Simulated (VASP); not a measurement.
# Gap, carriers and strain in CaS (Fm-3m), part 7 of 8

Wanted: where the band edges of CaS lie, how heavy the carriers are and how strain moves the gap. The start is a cell from a database of measured crystal structures.

VASP 6.6.1, plane waves and PAW; the level of theory is named at each step.

So far, least gap on mesh and path (eV): step 3 (bands on a dense mesh, PBE) 2.35; step 5 (bands with spin-orbit coupling, PBE, spin-orbit coupling) 2.31; step 8 (bands on the mesh of the strain series, PBE) 2.35; step 10 (bands of the strained cell, strain hydrostatic -0.5 %, PBE) 2.31.

The database entry behind the starting cell differs from later determinations by our own check (0.1 to 0.3 % short, probably kX units), so it need not match the best structure at ambient conditions.

## Step 14: Bands of the strained cell, strain along x -0.5 %

Level of this step: PBE; plane waves and PAW (Ca_sv, S) (VASP).

The input, INCAR:

```
SYSTEM = CaS
PREC = Accurate
ENCUT = 400
EDIFF = 1E-06
NELM = 100
ISMEAR = 0
SIGMA = 0.02
LREAL = .FALSE.
ALGO = Normal
GGA = PE
NBANDS = 20
LORBIT = 11
LWAVE = .FALSE.
LCHARG = .FALSE.
KPAR = 4
ISIF = 2
```

The input, POSCAR:

```
CaS
1.0
    0.0000000000      2.8430000000      2.8430000000
    2.8287850000      0.0000000000      2.8430000000
    2.8287850000      2.8430000000      0.0000000000
Ca S
1 1
Direct
    0.0000000000      0.0000000000      0.0000000000
    0.5000000000      0.5000000000      0.5000000000
```

The input, KPOINTS:

```
Automatic mesh
0
Gamma
8 8 8
0 0 0
```

The input, KPOINTS_OPT:

```
Line mode
16
Line-mode
Reciprocal
  0.00000000   0.00000000   0.00000000 GAMMA
  0.50000000   0.00000000   0.50000000 X

  0.50000000   0.00000000   0.50000000 X
  0.75251888   0.25251888   0.50000000 Y

  0.75251888   0.25251888   0.50000000 Y
  0.75251888   0.37625944   0.37625944 S

  0.75251888   0.37625944   0.37625944 S
  0.00000000   0.00000000   0.00000000 GAMMA

  0.00000000   0.00000000   0.00000000 GAMMA
  0.00000000  -0.50000000  -0.50000000 Z

  0.00000000  -0.50000000  -0.50000000 Z
  0.24748112  -0.37625944  -0.37625944 S1

  0.24748112  -0.37625944  -0.37625944 S1
  0.50000000   0.00000000   0.00000000 N

  0.50000000   0.00000000   0.00000000 N
  0.50000000  -0.25000000   0.25000000 P

  0.50000000  -0.25000000   0.25000000 P
  0.24748112  -0.50000000  -0.25251888 Y1

  0.24748112  -0.50000000  -0.25251888 Y1
  0.00000000  -0.50000000  -0.50000000 Z

  0.50000000   0.00000000   0.50000000 X
  0.50000000  -0.25000000   0.25000000 P
```

Potentials, in the order of the species: Ca_sv and S (PBE family, release 64).

Command:

```
mpirun -np 4 vasp_std
```

Log:

```text
[... set-up lines as in an earlier step ...]
 entering main loop
       N       E                     dE             d eps       ncg     rms          rms(c)
DAV:   1     0.101195256845E+03    0.10120E+03   -0.62421E+03  2360   0.616E+02
DAV:   2    -0.638504382931E+01   -0.10758E+03   -0.10160E+03  2720   0.191E+02
DAV:   3    -0.104669270582E+02   -0.40819E+01   -0.40405E+01  2960   0.358E+01
DAV:   4    -0.106145636067E+02   -0.14764E+00   -0.14744E+00  3380   0.579E+00
[...]
DAV:  10    -0.103602902262E+02   -0.24437E-03   -0.17771E-04  3012   0.801E-02    0.217E-02
DAV:  11    -0.103603264310E+02   -0.36205E-04   -0.44605E-05  2644   0.384E-02    0.236E-02
DAV:  12    -0.103603269006E+02   -0.46960E-06   -0.29466E-06  2688   0.105E-02
   1 F= -.10360327E+02 E0= -.10360327E+02  d E =-.248264E-26
 Start KPOINTS_OPT (optional k-point list driver)
k-point batch [1-59\176]
       N       E                     dE             ncg
DAV:   1    -0.430153074996E+04   -0.28326E+05     2360
DAV:   2    -0.106499214611E+05   -0.63484E+04     2804
DAV:   3    -0.108786863489E+05   -0.22876E+03     2984
DAV:   4    -0.108865718215E+05   -0.78855E+01     3300
DAV:   5    -0.108866060519E+05   -0.34230E-01     2928
DAV:   6    -0.108866065266E+05   -0.47468E-03     3316
DAV:   7    -0.108866065283E+05   -0.17647E-05     2484
DAV:   8    -0.108866065285E+05   -0.13640E-06     1752
[...]
k-point batch [119-176\176]
       N       E                     dE             ncg
DAV:   1    -0.404924608059E+04   -0.34808E+05     2320
DAV:   2    -0.101430673118E+05   -0.60938E+04     2720
DAV:   3    -0.103664702890E+05   -0.22340E+03     2988
DAV:   4    -0.103742133025E+05   -0.77430E+01     3184
DAV:   5    -0.103742409780E+05   -0.27676E-01     2884
DAV:   6    -0.103742414015E+05   -0.42351E-03     3204
DAV:   7    -0.103742414031E+05   -0.16000E-05     2420
DAV:   8    -0.103742414032E+05   -0.13479E-06     1636
```

Run time: 11 s. Hardware: 4 MPI ranks of AMD EPYC 9R45, shared host; peak memory 0.69 GiB.

Parts of OUTCAR (step 14):

```text
  Total        0.4701805      0.3099824      0.3099824      0.0000000      0.0000000     -0.0000000
  in kB       16.4737139     10.8608537     10.8608537      0.0000000      0.0000000     -0.0000000
  external PRESSURE =      12.7318071 kB  Pullay stress =       0.0000000 kB

 POSITION                                       TOTAL-FORCE (eV/Angst)
 -----------------------------------------------------------------------------------
      0.00000      0.00000      0.00000         0.000000      0.000000     -0.000000
      2.82878      2.84300      2.84300         0.000000     -0.000000      0.000000
 -----------------------------------------------------------------------------------
    total drift:                                0.000000      0.000000      0.000000

  FREE ENERGIE OF THE ION-ELECTRON SYSTEM (eV)
  ---------------------------------------------------
  free  energy   TOTEN  =       -10.3603269006 eV

  energy  without entropy=      -10.3603269006  energy(sigma->0) =      -10.36032690

[... 1 part as in an earlier step ...]

[... 2 further parts left out ...]
[key lines of the parts left out:]
E-fermi :   2.9437
```

The electronic bands at the labelled points (eV, zero at the valence-band top; v1 is the highest filled band, c1 the lowest empty one):

| point | v3 | v2 | v1 | c1 | c2 | c3 | c4 |
| --- | --- | --- | --- | --- | --- | --- | --- |
| Γ | 0.00 | 0.00 | 0.00 | 4.15 | 4.15 | 4.18 | 4.20 |
| 0.53 of the way | -2.07 | -0.58 | -0.57 | 3.00 | 5.20 | 5.34 | 6.06 |
| X | -2.30 | -0.81 | -0.81 | 2.33 | 5.62 | 6.07 | 6.81 |
| 0.53 of the way | -2.16 | -1.26 | -1.25 | 3.26 | 5.88 | 6.25 | 6.62 |
| Y | -1.80 | -1.80 | -1.57 | 4.79 | 4.86 | 6.03 | 6.48 |
| 0.53 of the way | -2.00 | -1.83 | -1.23 | 3.95 | 5.77 | 6.22 | 6.54 |
| S | -2.05 | -1.88 | -1.04 | 3.64 | 6.33 | 6.46 | 6.47 |
| 0.47 of the way | -2.23 | -0.99 | -0.97 | 4.72 | 5.05 | 5.39 | 6.05 |
| Γ | 0.00 | 0.00 | 0.00 | 4.15 | 4.15 | 4.18 | 4.20 |
| 0.47 of the way | -1.89 | -0.51 | -0.51 | 3.19 | 5.11 | 5.12 | 5.77 |
| Z | -2.29 | -0.83 | -0.83 | 2.33 | 5.63 | 6.06 | 6.82 |
| 0.47 of the way | -2.23 | -1.16 | -0.89 | 2.69 | 5.86 | 6.38 | 6.72 |
| S1 | -2.05 | -1.88 | -1.04 | 3.64 | 6.33 | 6.46 | 6.47 |
| 0.47 of the way | -2.72 | -1.51 | -1.14 | 4.76 | 5.80 | 6.23 | 6.85 |
| N | -3.13 | -1.18 | -1.18 | 5.24 | 6.09 | 6.22 | 6.23 |
| 0.47 of the way | -2.72 | -1.49 | -1.18 | 5.03 | 5.40 | 6.43 | 6.79 |
| P | -1.80 | -1.80 | -1.59 | 4.86 | 4.86 | 6.02 | 6.45 |
| 0.53 of the way | -2.06 | -1.90 | -1.04 | 3.69 | 6.28 | 6.45 | 6.51 |
| Y1 | -1.80 | -1.80 | -1.57 | 4.79 | 4.86 | 6.03 | 6.48 |
| 0.53 of the way | -2.18 | -1.18 | -1.18 | 3.03 | 5.84 | 6.41 | 6.64 |
| Z | -2.29 | -0.83 | -0.83 | 2.33 | 5.63 | 6.06 | 6.82 |
| jump to X | -2.30 | -0.81 | -0.81 | 2.33 | 5.62 | 6.07 | 6.81 |
| 0.53 of the way | -2.16 | -1.27 | -1.25 | 3.26 | 5.85 | 6.30 | 6.62 |
| P | -1.80 | -1.80 | -1.59 | 4.86 | 4.86 | 6.02 | 6.45 |

Of the projections kept (Ca, S), the largest for each band there; the rest of the weight can lie on other orbitals:

```csv
point,v3,v2,v1,c1,c2,c3,c4
Γ,S 0.98,S 0.98,S 0.98,Ca 1.00,Ca 1.00,Ca 1.00,S 0.63
X,S 0.87,S 0.94,S 0.94,Ca 1.00,Ca 1.00,Ca 0.83,Ca 1.00
Y,S 0.87,S 0.87,S 0.86,Ca 0.84,Ca 0.84,Ca 1.00,Ca 0.94
S,S 0.86,S 0.86,S 0.88,Ca 0.87,Ca 0.90,Ca 1.00,Ca 0.96
Γ,S 0.98,S 0.98,S 0.98,Ca 1.00,Ca 1.00,Ca 1.00,S 0.63
Z,S 0.87,S 0.94,S 0.94,Ca 1.00,Ca 1.00,Ca 0.83,Ca 1.00
```

The electronic bands as a text plot (rows in eV, shown from -3.1 to 8.3 only; labels by their first letter):

```
    8.1 |   +      +   ++++         +        +++ +   + +  +
    7.6 |     +       + ++        +      ++++   +     +        +
    7.1 |      +  +    +  ++         +     +    ++         +
    6.7 |  +  +++++++++    +        +++++++++  ++++++++++++++++++
    6.2 |    + ++++++++++ + +    + + +++ ++++++++ ++++++++ +++ ++
    5.7 | + ++++++++    ++++        +++++  ++  ++    + +  ++++++
    5.2 |  ++++      +   ++++++ + +++       ++++++  +   ++      +
    4.7 |+++        +   + +++++++++        +      ++     +
    4.3 |+           + +    +++++                   +   +       +
    3.8 | ++       +  +          +        +          +++  +
    3.3 |   +                     +      +                     +
    2.8 |    +    +                ++   +                  +  +
    2.4 |     ++++                   +++                    ++
    1.9 |
    1.4 |
    0.9 |
    0.5 |
    0.0 |**                  *****
   -0.5 | *****             *** * ***
   -1.0 |      ****   ******     *   *************    **   ****
   -1.5 |  *       ***   *  *     *     *  *** *******  ***    **
   -1.9 |   *      ******  *       *     **       *********    **
   -2.4 |    ******     ***         *****  *     **        ****
   -2.9 |                                   *****
         Γ      X   Y  S       Γ       Z S    N    P     Y  Z|X P
```

The path shows an indirect gap of 2.33 eV (valence top at Γ, conduction bottom at Z). The least direct gap is 3.14 eV.

## Step 15: Strained cell, atoms relaxed, strain along x 0.5 %

Changes to INCAR since step 14:

```diff
@@ -10,3 +10,3 @@
 GGA = PE
-NBANDS = 20
+NBANDS = 14
 LORBIT = 11
@@ -15,2 +15,5 @@
 KPAR = 4
+IBRION = 2
+NSW = 30
 ISIF = 2
+EDIFFG = -0.003
```

The input, POSCAR:

```
CaS
1.0
    0.0000000000      2.8430000000      2.8430000000
    2.8572150000      0.0000000000      2.8430000000
    2.8572150000      2.8430000000      0.0000000000
Ca S
1 1
Direct
    0.0000000000      0.0000000000      0.0000000000
    0.5000000000      0.5000000000      0.5000000000
```

KPOINTS is that of step 14.

Command:

```
mpirun -np 4 vasp_std
```

Log:

```text
[... set-up lines as in an earlier step ...]
 entering main loop
       N       E                     dE             d eps       ncg     rms          rms(c)
DAV:   1     0.942404446017E+02    0.94240E+02   -0.68615E+03  1660   0.892E+02
DAV:   2    -0.638131960489E+01   -0.10062E+03   -0.95943E+02  2044   0.237E+02
DAV:   3    -0.104258063514E+02   -0.40445E+01   -0.40127E+01  2252   0.464E+01
DAV:   4    -0.106175787711E+02   -0.19177E+00   -0.19162E+00  2336   0.880E+00
[...]
DAV:  10    -0.103631992671E+02   -0.24998E-03   -0.34852E-04  2254   0.136E-01    0.277E-02
DAV:  11    -0.103632398321E+02   -0.40565E-04   -0.81964E-05  1784   0.792E-02    0.195E-02
DAV:  12    -0.103632392981E+02    0.53402E-06   -0.42758E-06  2254   0.145E-02
   1 F= -.10363239E+02 E0= -.10363239E+02  d E =-.103632E+02
[...]
reached required accuracy - stopping structural energy minimisation
```

Wall time 3.6 s (4 MPI ranks); peak memory 0.55 GiB.

From OUTCAR (step 15):

```text
  Total        0.0943131      0.2448371      0.2448371      0.0000000      0.0000000      0.0000000
  in kB        3.2715678      8.4930016      8.4930016      0.0000000      0.0000000      0.0000000
  external PRESSURE =       6.7525237 kB  Pullay stress =       0.0000000 kB

 POSITION                                       TOTAL-FORCE (eV/Angst)
 -----------------------------------------------------------------------------------
      0.00000      0.00000      0.00000         0.000000      0.000000      0.000000
      2.85722      2.84300      2.84300         0.000000      0.000000     -0.000000
 -----------------------------------------------------------------------------------
    total drift:                                0.000000      0.000000      0.000000

  FREE ENERGIE OF THE ION-ELECTRON SYSTEM (eV)
  ---------------------------------------------------
  free  energy   TOTEN  =       -10.3632392981 eV

  energy  without entropy=      -10.3632392981  energy(sigma->0) =      -10.36323930

[... 2 parts as in an earlier step ...]

[... 2 further parts left out ...]
[key lines of the parts left out:]
E-fermi :   2.9449
```

The forces vanish from the start, and no atom moves.

## Step 16: Bands of the strained cell, strain along x 0.5 %

Changes to INCAR since step 15:

```diff
@@ -10,3 +10,3 @@
 GGA = PE
-NBANDS = 14
+NBANDS = 20
 LORBIT = 11
@@ -15,5 +15,2 @@
 KPAR = 4
-IBRION = 2
-NSW = 30
 ISIF = 2
-EDIFFG = -0.003
```

POSCAR is that of step 15.

KPOINTS is that of step 15.

The input, KPOINTS_OPT:

```
Line mode
16
Line-mode
Reciprocal
  0.00000000   0.00000000   0.00000000 GAMMA
 -0.50000000  -0.50000000   0.00000000 X

 -0.50000000  -0.50000000   0.00000000 X
 -0.74751863  -0.50000000  -0.24751863 Y

 -0.74751863  -0.50000000  -0.24751863 Y
 -0.74751863  -0.37375931  -0.37375931 S

 -0.74751863  -0.37375931  -0.37375931 S
  0.00000000   0.00000000   0.00000000 GAMMA

  0.00000000   0.00000000   0.00000000 GAMMA
  0.00000000   0.50000000   0.50000000 Z

  0.00000000   0.50000000   0.50000000 Z
 -0.25248137   0.37375931   0.37375931 S1

 -0.25248137   0.37375931   0.37375931 S1
 -0.50000000   0.00000000   0.00000000 N

 -0.50000000   0.00000000   0.00000000 N
 -0.50000000  -0.25000000   0.25000000 P

 -0.50000000  -0.25000000   0.25000000 P
 -0.25248137   0.24751863   0.50000000 Y1

 -0.25248137   0.24751863   0.50000000 Y1
  0.00000000   0.50000000   0.50000000 Z

 -0.50000000  -0.50000000   0.00000000 X
 -0.50000000  -0.25000000   0.25000000 P
```

Command:

```
mpirun -np 4 vasp_std
```

Log:

```text
[... set-up lines as in an earlier step ...]
 entering main loop
       N       E                     dE             d eps       ncg     rms          rms(c)
DAV:   1     0.101791757215E+03    0.10179E+03   -0.62076E+03  2360   0.613E+02
DAV:   2    -0.617155614558E+01   -0.10796E+03   -0.10171E+03  2740   0.191E+02
DAV:   3    -0.104494355999E+02   -0.42779E+01   -0.42301E+01  2996   0.362E+01
DAV:   4    -0.106193529717E+02   -0.16992E+00   -0.16971E+00  3356   0.606E+00
[...]
DAV:  10    -0.103632011702E+02   -0.25217E-03   -0.18237E-04  2984   0.809E-02    0.213E-02
DAV:  11    -0.103632388488E+02   -0.37679E-04   -0.46542E-05  2664   0.387E-02    0.233E-02
DAV:  12    -0.103632394141E+02   -0.56525E-06   -0.31798E-06  2668   0.109E-02
   1 F= -.10363239E+02 E0= -.10363239E+02  d E =-.147122E-73
 Start KPOINTS_OPT (optional k-point list driver)
k-point batch [1-59\176]
       N       E                     dE             ncg
DAV:   1    -0.448344475952E+04   -0.28790E+05     2368
DAV:   2    -0.107264846991E+05   -0.62430E+04     2728
DAV:   3    -0.109539405328E+05   -0.22746E+03     3080
DAV:   4    -0.109628415303E+05   -0.89010E+01     3288
DAV:   5    -0.109628827443E+05   -0.41214E-01     2972
DAV:   6    -0.109628832944E+05   -0.55015E-03     3304
DAV:   7    -0.109628832967E+05   -0.22393E-05     2576
DAV:   8    -0.109628832968E+05   -0.13987E-06     1780
[...]
k-point batch [119-176\176]
       N       E                     dE             ncg
DAV:   1    -0.426426328087E+04   -0.34059E+05     2320
DAV:   2    -0.102113063643E+05   -0.59470E+04     2768
DAV:   3    -0.104263431603E+05   -0.21504E+03     2964
DAV:   4    -0.104337328995E+05   -0.73897E+01     3212
DAV:   5    -0.104337749966E+05   -0.42097E-01     2856
DAV:   6    -0.104337759894E+05   -0.99277E-03     3240
DAV:   7    -0.104337760110E+05   -0.21656E-04     2440
DAV:   8    -0.104337760124E+05   -0.13559E-05     1596
DAV:   9    -0.104337760125E+05   -0.10924E-06     1428
```

Wall time 11 s (4 MPI ranks); peak memory 0.69 GiB; 42 s of CPU time.

From OUTCAR (step 16):

```text
  Total        0.0909348      0.2414598      0.2414598      0.0000000      0.0000000      0.0000000
  in kB        3.1543812      8.3758462      8.3758462      0.0000000      0.0000000      0.0000000
  external PRESSURE =       6.6353579 kB  Pullay stress =       0.0000000 kB

 POSITION                                       TOTAL-FORCE (eV/Angst)
 -----------------------------------------------------------------------------------
      0.00000      0.00000      0.00000         0.000000      0.000000     -0.000000
      2.85722      2.84300      2.84300         0.000000     -0.000000      0.000000
 -----------------------------------------------------------------------------------
    total drift:                                0.000000      0.000000      0.000000

  FREE ENERGIE OF THE ION-ELECTRON SYSTEM (eV)
  ---------------------------------------------------
  free  energy   TOTEN  =       -10.3632394141 eV

  energy  without entropy=      -10.3632394141  energy(sigma->0) =      -10.36323941

[... 2 parts as in an earlier step ...]

[... 1 further part left out ...]
[key lines of the parts left out:]
E-fermi :   2.9814
```

Electronic bands along the path, in eV, zero at the valence-band top; v1 is the highest filled band, c1 the lowest empty one:

```csv
point,v3,v2,v1,c1,c2,c3,c4
Γ,0.00,0.00,0.00,4.14,4.14,4.17,4.17
0.53 of the way,-2.05,-0.58,-0.57,3.02,5.19,5.28,6.04
X,-2.27,-0.82,-0.81,2.35,5.61,6.01,6.77
0.47 of the way,-2.17,-1.17,-1.16,3.06,5.79,6.40,6.59
Y,-1.78,-1.78,-1.56,4.80,4.87,5.99,6.42
0.47 of the way,-1.97,-1.82,-1.26,4.11,5.62,6.14,6.47
S,-2.04,-1.88,-1.02,3.71,6.30,6.41,6.43
0.47 of the way,-2.21,-0.98,-0.95,4.72,5.06,5.29,6.00
Γ,0.00,0.00,0.00,4.14,4.14,4.17,4.17
0.47 of the way,-1.85,-0.48,-0.48,3.19,5.11,5.12,5.73
Z,-2.29,-0.80,-0.80,2.36,5.59,6.02,6.77
0.47 of the way,-2.23,-1.14,-0.86,2.73,5.83,6.36,6.68
S1,-2.04,-1.88,-1.02,3.71,6.30,6.41,6.43
0.47 of the way,-2.70,-1.49,-1.12,4.79,5.78,6.20,6.76
N,-3.09,-1.16,-1.16,5.22,6.06,6.19,6.20
0.47 of the way,-2.68,-1.46,-1.16,4.98,5.36,6.42,6.77
P,-1.78,-1.78,-1.54,4.80,4.80,6.01,6.44
0.47 of the way,-2.03,-1.86,-1.03,3.67,6.25,6.42,6.47
Y1,-1.78,-1.78,-1.56,4.80,4.87,5.99,6.42
0.53 of the way,-2.18,-1.17,-1.15,3.09,5.81,6.38,6.59
Z,-2.29,-0.80,-0.80,2.36,5.59,6.02,6.77
jump to X,-2.27,-0.82,-0.81,2.35,5.61,6.01,6.77
0.53 of the way,-2.13,-1.24,-1.23,3.24,5.86,6.22,6.59
P,-1.78,-1.78,-1.54,4.80,4.80,6.01,6.44
```

Of the projections kept (Ca, S), the largest for each band there; the rest of the weight can lie on other orbitals:

```csv
point,v3,v2,v1,c1,c2,c3,c4
Γ,S 0.98,S 0.98,S 0.98,Ca 1.00,S 0.63,Ca 1.00,Ca 1.00
X,S 0.87,S 0.94,S 0.94,Ca 1.00,Ca 1.00,Ca 0.83,Ca 1.00
Y,S 0.87,S 0.87,S 0.86,Ca 0.84,Ca 0.84,Ca 1.00,Ca 0.94
S,S 0.87,S 0.86,S 0.88,Ca 0.88,Ca 0.89,Ca 0.96,Ca 1.00
Γ,S 0.98,S 0.98,S 0.98,Ca 1.00,S 0.63,Ca 1.00,Ca 1.00
Z,S 0.87,S 0.94,S 0.94,Ca 1.00,Ca 1.00,Ca 0.83,Ca 0.94
```

The electronic bands as a text plot (rows in eV, shown from -3.1 to 8.4 only; labels by their first letter):

```
    8.1 |   +      +    +++         +        +++ +   +    +
    7.6 |     +       ++ +                +++  ++     ++       +
    7.2 |      +  +     +  +      +  +   + +    ++
    6.7 |  +  ++++++++++  ++        +++++++++   +++++++++++++++++
    6.2 |    + ++++ +++++ + +    + + ++++++++++++ ++++++++  +++++
    5.7 | + + ++++++    ++ +        +++++  +++ ++    + +  ++++++
    5.3 |  ++++      +   +++ +  + +++        +++++  +   ++      +
    4.8 |+++        +   + +++++++++        ++    +++     +
    4.3 |++          +      +++++                   +   +       +
    3.8 | +        +  ++        ++        +          +++  +
    3.3 |  ++                     +      +                     +
    2.9 |    +    +                ++   +                  +  +
    2.4 |     ++++                   +++                    ++
    1.9 |
    1.4 |
    1.0 |
    0.5 |
    0.0 |**                  *****
   -0.5 | ****              *** * ***
   -0.9 |     *****   ******     *   *************    **   ****
   -1.4 |  *       ***   *  *     *     *  *** *******  ***    **
   -1.9 |   *      ******  *       *     **       *********    **
   -2.4 |    ******     ***         ***** **     **        ****
   -2.9 |                                   *****
         Γ      X   Y  S       Γ       Z S    N    P     Y  Z|X P
```

The path shows an indirect gap of 2.35 eV (valence top at Γ, conduction bottom at X). The least direct gap is 3.15 eV.

## Step 17: Deformation of the gap

This step: gap under strain, PBE; plane waves and PAW (VASP 6.6.1).

The slopes are differences of the gaps above.

Derived from the runs above.

Linear strain along the axis, or along all three, without spin-orbit coupling; gaps are the least on mesh and path; a direction without two finished runs is left out; the two slopes differ by curvature, or where strain splits an edge or moves it to another point. Gap under strain:

```csv
strain,gap at -0.5 % (eV),gap unstrained (eV),gap at +0.5 % (eV),slope under compression (eV per unit strain),slope under tension (eV per unit strain)
hydrostatic,2.31,2.345,2.379,7.04,6.68
along x,2.329,2.345,2.354,3.28,1.82
```

(Continued in part 8 of 8.)

[Lines on the potential files, build, host, timing and source positions are cut from VASP's logs without a mark.]

[Logs are printed without paths, hosts, clocks, repeated set-up lines and the standing remarks that a program may print on its own settings, such as how far it seeks lower states.]

[Hosts, paths, dates, database ids (printed as entryN), source tags and the programs' standing remarks are cut or masked in the printed files.]

[In band tables of VASP the shares of atoms and orbitals are scaled to a sum of 1 inside the atoms' spheres.]

[Gaps and slopes under strain along one axis are those of the sampled path and mesh points; where strain splits equal valleys, another of them can be the edge.]
